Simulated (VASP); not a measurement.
# Be3N2 (R3m) in VASP: notebook, part 2 of 2

VASP 6.6.1.

## Step 3: Single point, PBEsol

This run uses another cell than the first one, of 6.97 Å³/atom.

INCAR reads:

```
  ALGO = Normal
  EDIFF = 1E-6
  ENCUT = 520
  GGA = PS
  ISIF = 2
  ISMEAR = 0
  LASPH = True
  LCHARG = False
  LREAL = False
  LWAVE = False
  NBANDS = 16
  NELM = 60
  PREC = Accurate
  SIGMA = 0.01
```

KPOINTS reads:

```
k-points
0
Gamma
  8 8 8
```

POSCAR reads:

```
Be3N2
1.0
    1.4315394578      0.8264998940      4.9064344850
   -1.4315394578      0.8264998940      4.9064344850
    0.0000000000     -1.6529997880      4.9064344850
Be N
3 2
Direct
    0.8590010000      0.8590010000      0.8590010000
    0.3176950000      0.3176950000      0.3176950000
    0.0888070000      0.0888070000      0.0888070000
    0.2041630000      0.2041630000      0.2041630000
    0.7084350000      0.7084350000      0.7084350000
```

Potentials or basis: VASP PAW PBE potentials, release 64 (Be, N).

Run with:

```
cat potpaw_PBE.64/Be/POTCAR potpaw_PBE.64/N/POTCAR > POTCAR
mpirun -np 1 vasp_std > vasp.out
```

OUTCAR:

```text
EDIFF = 1E-6
   ENCUT = 520
   GGA = PS
   ISIF = 2
   ISMEAR = 0
   LASPH = True
   LREAL = False
   NELM = 60
   PREC = Accurate

 ion  position               nearest neighbor table
   1  0.859  0.859  0.859-   4 1.66   4 1.66   4 1.66   3 2.25   3 2.25   3 2.25
   2  0.318  0.318  0.318-   4 1.67   5 1.86   5 1.86   5 1.86   3 2.26   3 2.26   3 2.26
   3  0.089  0.089  0.089-   4 1.70   5 1.79   5 1.79   5 1.79   1 2.25   1 2.25   1 2.25   2 2.26
                             2 2.26   2 2.26
   4  0.204  0.204  0.204-   1 1.66   1 1.66   1 1.66   2 1.67   3 1.70
   5  0.708  0.708  0.708-   3 1.79   3 1.79   3 1.79   2 1.86   2 1.86   2 1.86

  LATTYP: Found a trigonal (rhomboedric) cell.
 ALAT       =     5.1774034660
 COS(alpha) =     0.8470981383

  Lattice vectors:

 A1 = (   1.4315394578,   0.8264998940,   4.9064344850)
 A2 = (  -1.4315394578,   0.8264998940,   4.9064344850)
 A3 = (   0.0000000000,  -1.6529997880,   4.9064344850)

Analysis of symmetry for initial positions (statically):
=====================================================================
 Subroutine PRICEL returns:
 Original cell was already a primitive cell.

 Routine SETGRP: Setting up the symmetry group for a
[... 173 lines left out ...]

 E-fermi :   5.7694     XC(G=0): -11.4281

 val. band max:        5.6560880374   @ k =   0.0000   0.0000   0.0000
 cond. band min:       8.2730932061   @ k =   0.5000   0.5000   0.0000
 fundamental gap:      2.6170051687
 Fermi energy:         5.7694393126

 k-point     1 :       0.0000    0.0000    0.0000
  band No.  band energies     occupation
      1     -10.6067      2.00000
      2      -8.4514      2.00000
      3      -1.8351      2.00000
      4       4.4862      2.00000
      5       4.4862      2.00000
      6       5.2126      2.00000
[... 433 lines left out ...]
      3      -0.4361      2.00000
      4       1.3894      2.00000
      5       2.9063      2.00000
      6       3.5705      2.00000
[... 8 lines left out ...]
     15      18.2656      0.00000
     16      18.5705      0.00000

 [... further k-points ...]
[... 5 lines left out ...]
  --------------------------------------------------------------------------------------
  -------------------------------------------------------------------------------------
  Total       -1.2640237     -1.2640243     -1.2409672     -0.0000000      0.0000000      0.0000000
  in kB      -58.1436656    -58.1436941    -57.0830926     -0.0000000      0.0000000      0.0000000
  external PRESSURE =     -57.7901507 kB  Pullay stress =       0.0000000 kB

 VOLUME and BASIS-vectors are now :
 -----------------------------------------------------------------------------
  energy-cutoff  :      520.00
  volume of cell :       34.83
      direct lattice vectors                 reciprocal lattice vectors
     1.431539458  0.826499894  4.906434485     0.349274340  0.201653585  0.067937997
    -1.431539458  0.826499894  4.906434485    -0.349274340  0.201653585  0.067937997
     0.000000000 -1.652999788  4.906434485     0.000000000 -0.403307170  0.067937997

 POSITION                                       TOTAL-FORCE (eV/Angst)
 -----------------------------------------------------------------------------------
      0.00000      0.00000     12.64390         0.000000      0.000000      0.037464
      0.00000      0.00000      4.67625         0.000000     -0.000000     -0.085003
      0.00000      0.00000      1.30718         0.000000      0.000000      0.057115
      0.00000      0.00000      3.00514         0.000000      0.000000     -0.030042
      0.00000      0.00000     10.42767         0.000000     -0.000000      0.020467
 -----------------------------------------------------------------------------------
    total drift:                                0.000000     -0.000010      0.000273

  FREE ENERGIE OF THE ION-ELECTRON SYSTEM (eV)
  ---------------------------------------------------
  free  energy   TOTEN  =       -34.6881617114 eV

  energy  without entropy=      -34.6881617114  energy(sigma->0) =      -34.68816171
```

Run time: 74 s. Hardware: 1 thread of AMD EPYC 7R13 (Zen 3), shared host; peak memory 0.2 GiB.

What came out:

| Item | Value |
| --- | --- |
| Free energy | -34.6882 eV |
| Pressure | -5.8 GPa |
| Largest force | 0.085 eV/Å |
| Band gap on the k mesh | 2.62 eV (least direct gap 3.66 eV) |

Forces in eV/Å, atoms in the order of the input:
```
Be   0.000  0.000  0.037
Be   0.000  0.000 -0.085
Be   0.000  0.000  0.057
N    0.000  0.000 -0.030
N    0.000  0.000  0.020
```

Caveat: the cell stands under tension; the PAW data sets were made with another functional, which shifts forces and pressure a little.

## Step 4: Single point, PBEsol

This run uses another cell than the first one, of 7.14 Å³/atom.

INCAR reads:

```
SYSTEM = Be3N2
  PREC = Accurate
  ENCUT = 520
  EDIFF = 1E-6
  ISMEAR = 0
  SIGMA = 0.01
  LREAL = .False.
  LASPH = .True.
  NELM = 60
  ALGO = Normal
  ISIF = 2
  LWAVE = .False.
  LCHARG = .False.
  GGA = PS
  NBANDS = 16
```

KPOINTS reads:

```
Automatic mesh
0
Gamma
  8 8 8
  0 0 0
```

Edit POSCAR of step 3 so:

```diff
@@ -2,5 +2,5 @@
 1.0
-    1.4315394578      0.8264998940      4.9064344850
-   -1.4315394578      0.8264998940      4.9064344850
-    0.0000000000     -1.6529997880      4.9064344850
+    1.4430846294      0.8331655036      4.9460042139
+   -1.4430846294      0.8331655036      4.9460042139
+    0.0000000000     -1.6663310072      4.9460042139
 Be N
```

Potentials or basis: VASP PAW PBE potentials, release 64 (Be, N).

Run with:

```
cat potpaw_PBE.64/Be/POTCAR potpaw_PBE.64/N/POTCAR > POTCAR
mpirun -np 1 vasp_std > vasp.out
```

OUTCAR:

```text
SYSTEM = Be3N2
   PREC = Accurate
   ENCUT = 520
   EDIFF = 1E-6
   ISMEAR = 0
   LREAL = .False.
   LASPH = .True.
   NELM = 60
   ISIF = 2
   GGA = PS

 ion  position               nearest neighbor table
   1  0.859  0.859  0.859-   4 1.68   4 1.68   4 1.68   3 2.27   3 2.27   3 2.27
   2  0.318  0.318  0.318-   4 1.68   5 1.87   5 1.87   5 1.87   3 2.28   3 2.28   3 2.28
   3  0.089  0.089  0.089-   4 1.71   5 1.81   5 1.81   5 1.81   1 2.27   1 2.27   1 2.27   2 2.28
                             2 2.28   2 2.28
   4  0.204  0.204  0.204-   1 1.68   1 1.68   1 1.68   2 1.68   3 1.71
   5  0.708  0.708  0.708-   3 1.81   3 1.81   3 1.81   2 1.87   2 1.87   2 1.87

  LATTYP: Found a trigonal (rhomboedric) cell.
 ALAT       =     5.2191585230
 COS(alpha) =     0.8470981383

  Lattice vectors:

 A1 = (   1.4430846294,   0.8331655036,   4.9460042139)
 A2 = (  -1.4430846294,   0.8331655036,   4.9460042139)
 A3 = (   0.0000000000,  -1.6663310072,   4.9460042139)

Analysis of symmetry for initial positions (statically):
=====================================================================
 Subroutine PRICEL returns:
 Original cell was already a primitive cell.

 Routine SETGRP: Setting up the symmetry group for a
[... 173 lines left out ...]

 E-fermi :   5.4980     XC(G=0): -11.3277

 val. band max:        5.4351142336   @ k =   0.0000   0.0000   0.0000
 cond. band min:       8.0358535454   @ k =   0.5000   0.5000   0.0000
 fundamental gap:      2.6007393117
 Fermi energy:         5.4979560770

 k-point     1 :       0.0000    0.0000    0.0000
  band No.  band energies     occupation
      1     -10.6577      2.00000
      2      -8.5667      2.00000
      3      -1.9052      2.00000
      4       4.2932      2.00000
      5       4.2932      2.00000
      6       5.0045      2.00000
[... 433 lines left out ...]
      3      -0.5352      2.00000
      4       1.2493      2.00000
      5       2.7164      2.00000
      6       3.4011      2.00000
[... 8 lines left out ...]
     15      17.8147      0.00000
     16      18.1647      0.00000

 [... further k-points ...]
[... 5 lines left out ...]
  --------------------------------------------------------------------------------------
  -------------------------------------------------------------------------------------
  Total       -2.3424715     -2.3424727     -2.2096976      0.0000000      0.0000000      0.0000000
  in kB     -105.1855523   -105.1856039    -99.2235173      0.0000000      0.0000000      0.0000000
  external PRESSURE =    -103.1982245 kB  Pullay stress =       0.0000000 kB

 VOLUME and BASIS-vectors are now :
 -----------------------------------------------------------------------------
  energy-cutoff  :      520.00
  volume of cell :       35.68
      direct lattice vectors                 reciprocal lattice vectors
     1.443084629  0.833165504  4.946004214     0.346480026  0.200040287  0.067394470
    -1.443084629  0.833165504  4.946004214    -0.346480026  0.200040287  0.067394470
     0.000000000 -1.666331007  4.946004214     0.000000000 -0.400080574  0.067394470

 POSITION                                       TOTAL-FORCE (eV/Angst)
 -----------------------------------------------------------------------------------
      0.00000      0.00000     12.74587         0.000000      0.000000      0.067024
      0.00000      0.00000      4.71396         0.000000      0.000000     -0.127328
      0.00000      0.00000      1.31772         0.000000      0.000000      0.082081
      0.00000      0.00000      3.02937         0.000000      0.000000     -0.064082
      0.00000      0.00000     10.51177         0.000000      0.000000      0.042304
 -----------------------------------------------------------------------------------
    total drift:                                0.000000     -0.000010      0.000305

  FREE ENERGIE OF THE ION-ELECTRON SYSTEM (eV)
  ---------------------------------------------------
  free  energy   TOTEN  =       -34.6458453022 eV

  energy  without entropy=      -34.6458453022  energy(sigma->0) =      -34.64584530
```

Wall time 94 s (1 thread of AMD EPYC 7R13 (Zen 3), shared host); peak memory 0.2 GiB.

Results:

* Free energy: -34.6458 eV
* Pressure: -10.3 GPa
* Largest force: 0.127 eV/Å
* Band gap on the k mesh: 2.60 eV (least direct gap 3.61 eV)

Forces on the atoms (eV/Å):
```
Be   0.000  0.000  0.067
Be   0.000  0.000 -0.127
Be   0.000  0.000  0.082
N    0.000  0.000 -0.064
N    0.000  0.000  0.042
```

Caveat: the cell stands under tension; the PAW data sets were made with another functional, which shifts forces and pressure a little. A k mesh can miss the band edges.

## Step 5: The runs side by side

```csv
cell,gap on the mesh (eV),pressure (GPa),largest force (eV/Å)
"a = 5.135 Å, angles 32.1°, 5 atoms",2.63,-0.7,0.04
"a = 5.177 Å, angles 32.1°, 5 atoms",2.62,-5.8,0.09
"a = 5.219 Å, angles 32.1°, 5 atoms",2.60,-10.3,0.13
```

Alike in all rows: task single point; level PBEsol; potentials or basis VASP PAW PBE potentials, release 64 (Be, N); no spin polarisation; k mesh 8 × 8 × 8; cutoff (eV) 520; smearing gaussian 0.01 eV.

Caveats: the PAW data sets were made with another functional, which shifts forces and pressure a little; the cell stands under tension (at least some runs).

Absolute energies hang on the potentials; compare differences alone.
